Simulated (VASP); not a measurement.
# CeGe4Rh6 (P-6m2) in VASP: single point with LDA+U

Aim: the single point of CeGe4Rh6 with LDA+U.

All numbers are computed with VASP 6.6.1; they aren't measurements. Logs are shortened: lines on timing, memory, paths and dates and some standing lists are left out, and cuts for length are marked.

**1. The cell of the first run**

It takes space group P-6m2 (No. 187, hexagonal). The conventional cell has a = 7.085 Å, b = 7.085 Å, c = 3.817 Å, α = 90.00°, β = 90.00°, γ = 120.00°. Within 4.1 Å of Ce (site symmetry -6m2) lie 9 Ge at 3.10 to 4.09 Å and 12 Rh at 3.12 to 3.57 Å and 2 Ce at 3.82 Å. Ge (site symmetry -6m2) has 9 Rh at 2.45 to 2.50 Å within 3.2 Å. Ge (site symmetry mm2) has 6 Rh at 2.46 to 2.52 Å and 2 Ge at 2.86 Å and 2 Ce at 3.10 Å within 3.2 Å. Within 3.2 Å of Rh (site symmetry mm2) lie 5 Ge at 2.45 to 2.52 Å and 6 Rh at 2.84 to 2.88 Å. Within 3.2 Å of Rh (site symmetry mm2) lie 4 Ge at 2.46 to 2.50 Å and 6 Rh at 2.81 to 2.88 Å and 2 Ce at 3.12 Å.

**2. Single point, LDA+U, collinear spin, ferromagnetic start**

Contents of INCAR:

```
PREC = Accurate
ENCUT = 520
EDIFF = 1E-6
ISMEAR = 0
SIGMA = 0.1
LREAL = False
LASPH = True
NELM = 150
ALGO = Normal
ISIF = 2
LWAVE = False
LCHARG = False
ISPIN = 2
MAGMOM = 1 0 0 0 0 0 0 0 0 0 0
LORBIT = 11
LMAXMIX = 6
LDAU = True
LDAUTYPE = 2
LDAUL = 3 -1 -1
LDAUU = 5 0 0
LDAUJ = 0 0 0
LDAUPRINT = 1
GGA = CA
NBANDS = 94
KPAR = 4
```

Contents of KPOINTS:

```
Automatic mesh
0
Gamma
  6 6 8
```

Contents of POSCAR:

```
CeGe4Rh6
1.0
    7.0853373826      0.0000000000      0.0000000000
   -3.5426686913      6.1360821677      0.0000000000
    0.0000000000      0.0000000000      3.8166727721
Ce Ge Rh
1 4 6
Direct
    0.0000000000      0.0000000000      0.0000000000
    0.6666666667      0.3333333333      0.0000000000
    0.1989950034      0.8010049966      0.5000000000
    0.1989950034      0.3979900068      0.5000000000
    0.6020099932      0.8010049966      0.5000000000
    0.4668312016      0.5331687984      0.0000000000
    0.4668312016      0.9336624033      0.0000000000
    0.0663375967      0.5331687984      0.0000000000
    0.7987890027      0.2012109973      0.5000000000
    0.7987890027      0.5975780053      0.5000000000
    0.4024219947      0.2012109973      0.5000000000
```

Potentials or basis: VASP PAW LDA potentials, release 64 (Ce, Ge_d, Rh_pv).

On the command line:

```sh
cat potpaw_LDA.64/Ce/POTCAR potpaw_LDA.64/Ge_d/POTCAR potpaw_LDA.64/Rh_pv/POTCAR > POTCAR
mpirun -np 4 vasp_std > vasp.out
```

OUTCAR:

```text
PREC = Accurate
   ENCUT = 520
   EDIFF = 1E-6
   ISMEAR = 0
   LREAL = False
   LASPH = True
   NELM = 150
   ISIF = 2
   ISPIN = 2
   LORBIT = 11
   GGA = CA

 ion  position               nearest neighbor table
   1  0.000  0.000  0.000-   9 3.12   9 3.12  10 3.12  10 3.12  11 3.12  11 3.12
   2  0.667  0.333  0.000-   7 2.45   8 2.45   6 2.45  10 2.50  10 2.50   9 2.50   9 2.50  11 2.50
                            11 2.50
   3  0.199  0.801  0.500-  11 2.46  10 2.46   8 2.52   8 2.52   7 2.52   7 2.52   4 2.86   5 2.86

   4  0.199  0.398  0.500-   9 2.46  11 2.46   6 2.52   6 2.52   8 2.52   8 2.52   3 2.86   5 2.86

   5  0.602  0.801  0.500-   9 2.46  10 2.46   6 2.52   6 2.52   7 2.52   7 2.52   4 2.86   3 2.86

   6  0.467  0.533  0.000-   2 2.45   5 2.52   5 2.52   4 2.52   4 2.52   7 2.84   8 2.84  11 2.88
                            11 2.88  10 2.88  10 2.88
   7  0.467  0.934  0.000-   2 2.45   3 2.52   3 2.52   5 2.52   5 2.52   6 2.84   8 2.84  11 2.88
                            11 2.88   9 2.88   9 2.88
   8  0.066  0.533  0.000-   2 2.45   3 2.52   3 2.52   4 2.52   4 2.52   7 2.84   6 2.84  10 2.88
                            10 2.88   9 2.88   9 2.88
   9  0.799  0.201  0.500-   5 2.46   4 2.46   2 2.50   2 2.50  10 2.81  11 2.81   8 2.88   8 2.88
                             7 2.88   7 2.88   1 3.12   1 3.12
  10  0.799  0.598  0.500-   3 2.46   5 2.46   2 2.50   2 2.50  11 2.81   9 2.81   8 2.88   8 2.88
                             6 2.88   6 2.88   1 3.12   1 3.12
  11  0.402  0.201  0.500-   3 2.46   4 2.46   2 2.50   2 2.50  10 2.81   9 2.81   7 2.88   7 2.88
                             6 2.88   6 2.88   1 3.12   1 3.12

  LATTYP: Found a hexagonal cell.
 ALAT       =     7.0853373826
 C/A-ratio  =     0.5386719878

  Lattice vectors:

 A1 = (   7.0853373826,   0.0000000000,   0.0000000000)
 A2 = (  -3.5426686913,   6.1360821677,   0.0000000000)
 A3 = (   0.0000000000,   0.0000000000,   3.8166727721)

Analysis of symmetry for initial positions (statically):
=====================================================================
 Subroutine PRICEL returns:
 Original cell was already a primitive cell.

 Routine SETGRP: Setting up the symmetry group for a
 hexagonal supercell.

 Subroutine GETGRP returns: Found 12 space group operations
 (whereof 12 operations were pure point group operations)
 out of a pool of 24 trial point group operations.

The static configuration has the point symmetry D_3h.

Analysis of symmetry for dynamics (positions and initial velocities):
=====================================================================
 Subroutine PRICEL returns:
 Original cell was already a primitive cell.

 Routine SETGRP: Setting up the symmetry group for a
 hexagonal supercell.

 Subroutine GETGRP returns: Found 12 space group operations
 (whereof 12 operations were pure point group operations)
 out of a pool of 24 trial point group operations.

The dynamic configuration has the point symmetry D_3h.

Analysis of structural, dynamic, and magnetic symmetry:
=====================================================================
 Subroutine PRICEL returns:
 Original cell was already a primitive cell.

 Routine SETGRP: Setting up the symmetry group for a
 hexagonal supercell.

 Subroutine GETGRP returns: Found 12 space group operations
 (whereof 12 operations were pure point group operations)
 out of a pool of 24 trial point group operations.

The overall configuration has the point symmetry D_3h.

 Subroutine INISYM returns: Found 12 space group operations
 (whereof 12 operations are pure point group operations),
 and found     1 'primitive' translations

[... 162 lines left out ...]
 -0.0000  0.0521  0.0000 -0.0000  0.0000  0.0000 -0.0000
 -0.0000  0.0000  0.0848 -0.0000 -0.0000 -0.0000  0.0000
 -0.0000 -0.0000 -0.0000  0.0285 -0.0000 -0.0000  0.0000
  0.0000  0.0000 -0.0000 -0.0000  0.0848  0.0000 -0.0000
  0.0000  0.0000 -0.0000 -0.0000  0.0000  0.0521  0.0000
 -0.0000 -0.0000  0.0000  0.0000 -0.0000  0.0000  0.0398

spin component  2

  0.0286 -0.0000 -0.0000 -0.0000 -0.0000  0.0000 -0.0000
 -0.0000  0.0517  0.0000 -0.0000  0.0000  0.0000 -0.0000
 -0.0000  0.0000  0.0847 -0.0000 -0.0000 -0.0000  0.0000
 -0.0000 -0.0000 -0.0000  0.0282 -0.0000 -0.0000  0.0000
 -0.0000  0.0000 -0.0000 -0.0000  0.0847  0.0000 -0.0000
  0.0000  0.0000 -0.0000 -0.0000  0.0000  0.0517  0.0000
 -0.0000 -0.0000  0.0000  0.0000 -0.0000  0.0000  0.0396

 occupancies and eigenvectors

  o =  0.0282  v =  0.0000  0.0000  0.0000  0.0000  0.0000  0.0000  0.0000  0.0000 -0.0000 -0.0000 -1.0000 -0.0000 -0.0000 -0.0000      0.0000  0.0000  0.0000  0.0000  0.0000  0.0000  0.0000  0.0000  0.0000  0.0000  0.0000  0.0000  0.0000  0.0000
  o =  0.0285  v =  0.0000 -0.0000 -0.0000 -1.0000 -0.0000 -0.0000 -0.0000  0.0000  0.0000  0.0000  0.0000  0.0000  0.0000  0.0000      0.0000  0.0000  0.0000  0.0000  0.0000  0.0000  0.0000  0.0000  0.0000  0.0000  0.0000  0.0000  0.0000  0.0000
  o =  0.0286  v =  0.0000  0.0000  0.0000  0.0000  0.0000  0.0000  0.0000  1.0000  0.0000  0.0000  0.0000  0.0000 -0.0000  0.0000      0.0000  0.0000  0.0000  0.0000  0.0000  0.0000  0.0000  0.0000  0.0000  0.0000  0.0000  0.0000  0.0000  0.0000
  o =  0.0287  v =  1.0000  0.0000  0.0000  0.0000 -0.0000 -0.0000  0.0000  0.0000  0.0000  0.0000  0.0000  0.0000  0.0000  0.0000      0.0000  0.0000  0.0000  0.0000  0.0000  0.0000  0.0000  0.0000  0.0000  0.0000  0.0000  0.0000  0.0000  0.0000
  o =  0.0396  v =  0.0000  0.0000  0.0000  0.0000  0.0000  0.0000  0.0000 -0.0000  0.0000 -0.0000 -0.0000  0.0000 -0.0000  1.0000      0.0000  0.0000  0.0000  0.0000  0.0000  0.0000  0.0000  0.0000  0.0000  0.0000  0.0000  0.0000  0.0000  0.0000
  o =  0.0398  v = -0.0000  0.0000 -0.0000 -0.0000  0.0000 -0.0000  1.0000  0.0000  0.0000  0.0000  0.0000  0.0000  0.0000  0.0000      0.0000  0.0000  0.0000  0.0000  0.0000  0.0000  0.0000  0.0000  0.0000  0.0000  0.0000  0.0000  0.0000  0.0000
  o =  0.0517  v =  0.0000  0.0000  0.0000  0.0000  0.0000  0.0000  0.0000 -0.0000  0.0057 -0.0000  0.0000  0.0000 -1.0000 -0.0000      0.0000  0.0000  0.0000  0.0000  0.0000  0.0000  0.0000  0.0000  0.0000  0.0000  0.0000  0.0000  0.0000  0.0000
  o =  0.0517  v =  0.0000  0.0000  0.0000  0.0000  0.0000  0.0000  0.0000 -0.0000  1.0000  0.0000 -0.0000 -0.0000  0.0057 -0.0000      0.0000  0.0000  0.0000  0.0000  0.0000  0.0000  0.0000  0.0000  0.0000  0.0000  0.0000  0.0000  0.0000  0.0000
  o =  0.0521  v = -0.0000  0.0044 -0.0000  0.0000  0.0000 -1.0000 -0.0000  0.0000  0.0000  0.0000  0.0000  0.0000  0.0000  0.0000      0.0000  0.0000  0.0000  0.0000  0.0000  0.0000  0.0000  0.0000  0.0000  0.0000  0.0000  0.0000  0.0000  0.0000
  o =  0.0521  v = -0.0000  1.0000 -0.0000 -0.0000 -0.0000  0.0044 -0.0000  0.0000  0.0000  0.0000  0.0000  0.0000  0.0000  0.0000      0.0000  0.0000  0.0000  0.0000  0.0000  0.0000  0.0000  0.0000  0.0000  0.0000  0.0000  0.0000  0.0000  0.0000
  o =  0.0847  v =  0.0000  0.0000  0.0000  0.0000  0.0000  0.0000  0.0000  0.0000  0.0000 -1.0000  0.0000 -0.0008  0.0000  0.0000      0.0000  0.0000  0.0000  0.0000  0.0000  0.0000  0.0000  0.0000  0.0000  0.0000  0.0000  0.0000  0.0000  0.0000
  o =  0.0847  v =  0.0000  0.0000  0.0000  0.0000  0.0000  0.0000  0.0000  0.0000  0.0000 -0.0008 -0.0000  1.0000  0.0000 -0.0000      0.0000  0.0000  0.0000  0.0000  0.0000  0.0000  0.0000  0.0000  0.0000  0.0000  0.0000  0.0000  0.0000  0.0000
  o =  0.0848  v =  0.0000 -0.0000 -1.0000  0.0000 -0.0009  0.0000  0.0000  0.0000  0.0000  0.0000  0.0000  0.0000  0.0000  0.0000      0.0000  0.0000  0.0000  0.0000  0.0000  0.0000  0.0000  0.0000  0.0000  0.0000  0.0000  0.0000  0.0000  0.0000
  o =  0.0848  v =  0.0000  0.0000 -0.0009 -0.0000  1.0000  0.0000 -0.0000  0.0000  0.0000  0.0000  0.0000  0.0000  0.0000  0.0000      0.0000  0.0000  0.0000  0.0000  0.0000  0.0000  0.0000  0.0000  0.0000  0.0000  0.0000  0.0000  0.0000  0.0000

 number of electron     158.0000013 magnetization       0.0015878

 Free energy of the ion-electron system (eV)
  ---------------------------------------------------
  ext. energy  EPLUGINS =         0.00000000
  ---------------------------------------------------
  free energy    TOTEN  =       -86.05934021 eV

  energy without entropy =      -86.03905693  energy(sigma->0) =      -86.04919857

 E-fermi :  10.4706     XC(G=0): -13.4133

 val. band max:       10.4477338307   @ k =   0.3333   0.3333   0.3750
 cond. band min:      10.4753471123   @ k =   0.1667   0.0000   0.5000
 fundamental gap:      0.0276132817
 Fermi energy:        10.4706396372

 spin component 1

 k-point     1 :       0.0000    0.0000    0.0000
  band No.  band energies     occupation
      1     -35.8528      1.00000
      2     -35.7713      1.00000
      3     -35.7628      1.00000
      4     -35.7365      1.00000
      5     -35.7365      1.00000
      6     -35.7295      1.00000
[... 4505 lines left out ...]
     90      11.9111      0.00000
     91      12.0765      0.00000

 [... further k-points ...]

 [bands above 91 left out]

------------------------ aborting loop because EDIFF is reached ----------------------------------------

  FORCE on cell =-STRESS in cart. coord.  units (eV):
  Direction    XX          YY          ZZ          XY          YZ          ZX
  --------------------------------------------------------------------------------------
  -------------------------------------------------------------------------------------
  Total       -1.3607291     -1.3607291     -1.2224217      0.0000000      0.0000000      0.0000000
  in kB      -13.1384955    -13.1384955    -11.8030703      0.0000000      0.0000000      0.0000000
  external PRESSURE =     -12.6933537 kB  Pullay stress =       0.0000000 kB

 VOLUME and BASIS-vectors are now :
 -----------------------------------------------------------------------------
  energy-cutoff  :      520.00
  volume of cell :      165.93
      direct lattice vectors                 reciprocal lattice vectors
     7.085337383  0.000000000  0.000000000     0.141136540  0.081485219  0.000000000
    -3.542668691  6.136082168  0.000000000     0.000000000  0.162970438  0.000000000
     0.000000000  0.000000000  3.816672772     0.000000000  0.000000000  0.262008314

 POSITION                                       TOTAL-FORCE (eV/Angst)
 -----------------------------------------------------------------------------------
      0.00000      0.00000      0.00000         0.000000      0.000000     -0.000000
      3.54267      2.04536      0.00000         0.000000      0.000000     -0.000000
     -1.42775      4.91503      1.90834        -0.180298      0.104095      0.000000
      0.00000      2.44210      1.90834         0.000000     -0.208191     -0.000000
      1.42775      4.91503      1.90834         0.180298      0.104095      0.000000
      1.41882      3.27157      0.00000         0.015518     -0.008959     -0.000000
     -0.00000      5.72903      0.00000         0.000000      0.017918     -0.000000
     -1.41882      3.27157      0.00000        -0.015518     -0.008959     -0.000000
      4.94687      1.23465      1.90834         0.312078     -0.180178     -0.000000
      3.54267      3.66679      1.90834        -0.000000      0.360356     -0.000000
      2.13847      1.23465      1.90834        -0.312078     -0.180178     -0.000000
 -----------------------------------------------------------------------------------
    total drift:                                0.000000     -0.000000     -0.000000

  FREE ENERGIE OF THE ION-ELECTRON SYSTEM (eV)
  ---------------------------------------------------
  free  energy   TOTEN  =       -86.0593402098 eV

  energy  without entropy=      -86.0390569316  energy(sigma->0) =      -86.04919857

 total charge

# of ion       s       p       d       f       tot
--------------------------------------------------
    1        2.021   5.722   1.014   0.736   9.493
    2        1.108   1.333  10.197   0.000  12.638
    3        1.127   1.284  10.131   0.000  12.542
    4        1.127   1.284  10.131   0.000  12.542
    5        1.127   1.284  10.131   0.000  12.542
    6        0.350   6.297   7.284   0.000  13.932
    7        0.350   6.297   7.284   0.000  13.932
    8        0.350   6.297   7.284   0.000  13.932
    9        0.364   6.289   7.297   0.000  13.951
   10        0.364   6.289   7.297   0.000  13.951
   11        0.364   6.289   7.297   0.000  13.951
--------------------------------------------------
tot          8.654  48.668  85.347   0.736 143.406

 magnetization (x)

# of ion       s       p       d       f       tot
--------------------------------------------------
    1        0.000   0.000   0.000   0.001   0.001
    2       -0.000  -0.000  -0.000   0.000  -0.000
    3       -0.000  -0.000   0.000   0.000  -0.000
    4       -0.000  -0.000   0.000   0.000  -0.000
    5       -0.000  -0.000   0.000   0.000  -0.000
    6       -0.000  -0.000  -0.000   0.000  -0.000
    7       -0.000  -0.000  -0.000   0.000  -0.000
    8       -0.000  -0.000  -0.000   0.000  -0.000
    9       -0.000   0.000  -0.000   0.000  -0.000
   10       -0.000   0.000  -0.000   0.000  -0.000
   11       -0.000   0.000  -0.000   0.000  -0.000
--------------------------------------------------
tot          0.000  -0.000  -0.001   0.001   0.001
```

Run time: 9.9 min. Hardware: 4 MPI ranks of Intel Xeon 6975P-C (Granite Rapids), shared host; peak memory 0.79 GiB.

What came out:

- Free energy: -86.0593 eV
- Pressure: -1.3 GPa
- Largest force: 0.360 eV/Å
- Band gap on the k mesh: zero (filled and empty bands overlap)
- Net moment: 0.00 μB per cell
- Valence electrons inside the program's atomic spheres: Ce 9.49; Ge 12.64, 12.54 (each value once); Rh 13.93, 13.95 (each value once)

Forces in eV/Å, atoms in the order of the input:
```
Ce   0.000  0.000  0.000
Ge   0.000  0.000  0.000
Ge  -0.180  0.104  0.000
Ge   0.000 -0.208  0.000
Ge   0.180  0.104  0.000
Rh   0.016 -0.009  0.000
Rh   0.000  0.018  0.000
Rh  -0.016 -0.009  0.000
Rh   0.312 -0.180  0.000
Rh   0.000  0.360  0.000
Rh  -0.312 -0.180  0.000
```

Stress tensor (GPa, compression positive):
```
-1.31  0.00  0.00
 0.00 -1.31  0.00
 0.00  0.00 -1.18
```

Levels at points of the mesh, in eV from the Fermi level:
Spin up:
```csv
k point,band 76,band 77,band 78,band 79,band 80,band 81,band 82,band 83
"(0.00, 0.00, 0.00)",-1.08,-0.51,-0.51,-0.31,-0.29,0.38,0.38,0.43
"(0.50, 0.00, 0.00)",-1.09,-0.38,-0.26,-0.08,0.20,0.42,0.44,0.46
"(0.00, 0.00, 0.50)",-1.20,-1.14,-0.54,-0.54,-0.25,-0.25,-0.03,0.42
"(0.50, 0.00, 0.50)",-1.48,-1.21,-1.11,-0.94,0.25,0.38,0.40,0.41
```
Spin down:
```
           k point  band 77  band 78  band 79  band 80  band 81  band 82
(0.00, 0.00, 0.00)    -0.51    -0.51    -0.31    -0.29     0.38     0.38
(0.50, 0.00, 0.00)    -0.38    -0.26    -0.07     0.20     0.43     0.44
(0.00, 0.00, 0.50)    -1.14    -0.54    -0.54    -0.25    -0.25    -0.03
(0.50, 0.00, 0.50)    -1.21    -1.11    -0.94     0.25     0.38     0.40
```

Eigenvalues of the final occupation matrices:
| site | spin | trace | eigenvalues |
| --- | --- | --- | --- |
| site 1 f | 1 | 0.37 | 0.03 0.03 0.04 0.05 0.05 0.08 0.08 |
| site 1 f | 2 | 0.37 | 0.03 0.03 0.04 0.05 0.05 0.08 0.08 |

Caveat: the magnetic or orbital state may not be the lowest; the moments typed at the start vanished in this run; spin-orbit coupling is left out, which moves the levels of the heavy elements. The state reached can hang on the start; a lower one may exist.

The gap in the log of VASP goes by the Fermi energy; the results here count the filled bands.